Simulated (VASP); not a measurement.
Wanted: the native input for a VASP 6.6.1 run.

* Task: single point
* Functional: PBEsol
* Potentials or basis: VASP PAW PBE potentials, release 64 (B, Ir_sv_GW)
* Cutoff: 560 eV
* k mesh: 14 × 14 × 13
* Occupations: fermi-dirac, width 0.05 eV
* Spin: no spin polarisation
* Dipole correction: no
* Further INCAR settings: ALGO = Normal; EDIFF = 1e-06; NBANDS = 17

The structure of BIr lies in POSCAR:

```
BIr
1.0
    2.5645034593      0.0000000000      0.0000000000
   -1.2822517296      2.2209251439      0.0000000000
    0.0000000000      0.0000000000      2.4722799902
B Ir
1 1
Direct
    0.0000000000      0.0000000000      0.5000000000
    0.6666666667      0.3333333333      0.0000000000
```

The input as run:

INCAR

```
SYSTEM = BIr
PREC = Accurate
ENCUT = 560
EDIFF = 1E-6
ISMEAR = -1
SIGMA = 0.05
LREAL = .FALSE.
LASPH = .TRUE.
NELM = 120
ALGO = Normal
ISIF = 2
LWAVE = .FALSE.
LCHARG = .FALSE.
GGA = PS
NBANDS = 17
GGA_COMPAT = .FALSE.
```

KPOINTS

```
regular mesh
0
G
  14 14 13
  0 0 0
```

Potentials or basis: VASP PAW PBE potentials, release 64 (B, Ir_sv_GW).

The run is started by

```bash
$ cat potpaw_PBE.64/B/POTCAR potpaw_PBE.64/Ir_sv_GW/POTCAR > POTCAR
$ mpirun -np 1 vasp_std > vasp.out
```

It gave:

```
Pressure               : 328.2 GPa
Band gap on the k mesh : zero (bands 10 and 11 overlap by 2.17 eV)
```

Caveat: the cell stands under pressure; the PAW data sets were made with another functional, which shifts forces and pressure a little; spin-orbit coupling is left out, which moves the levels of the heavy elements.

Wall time 34 s on 1 thread of Intel(R) Xeon(R) Platinum 8259CL CPU @ 2.50GHz (Skylake/Cascade Lake) (shared host), peak memory 0.16 GiB.
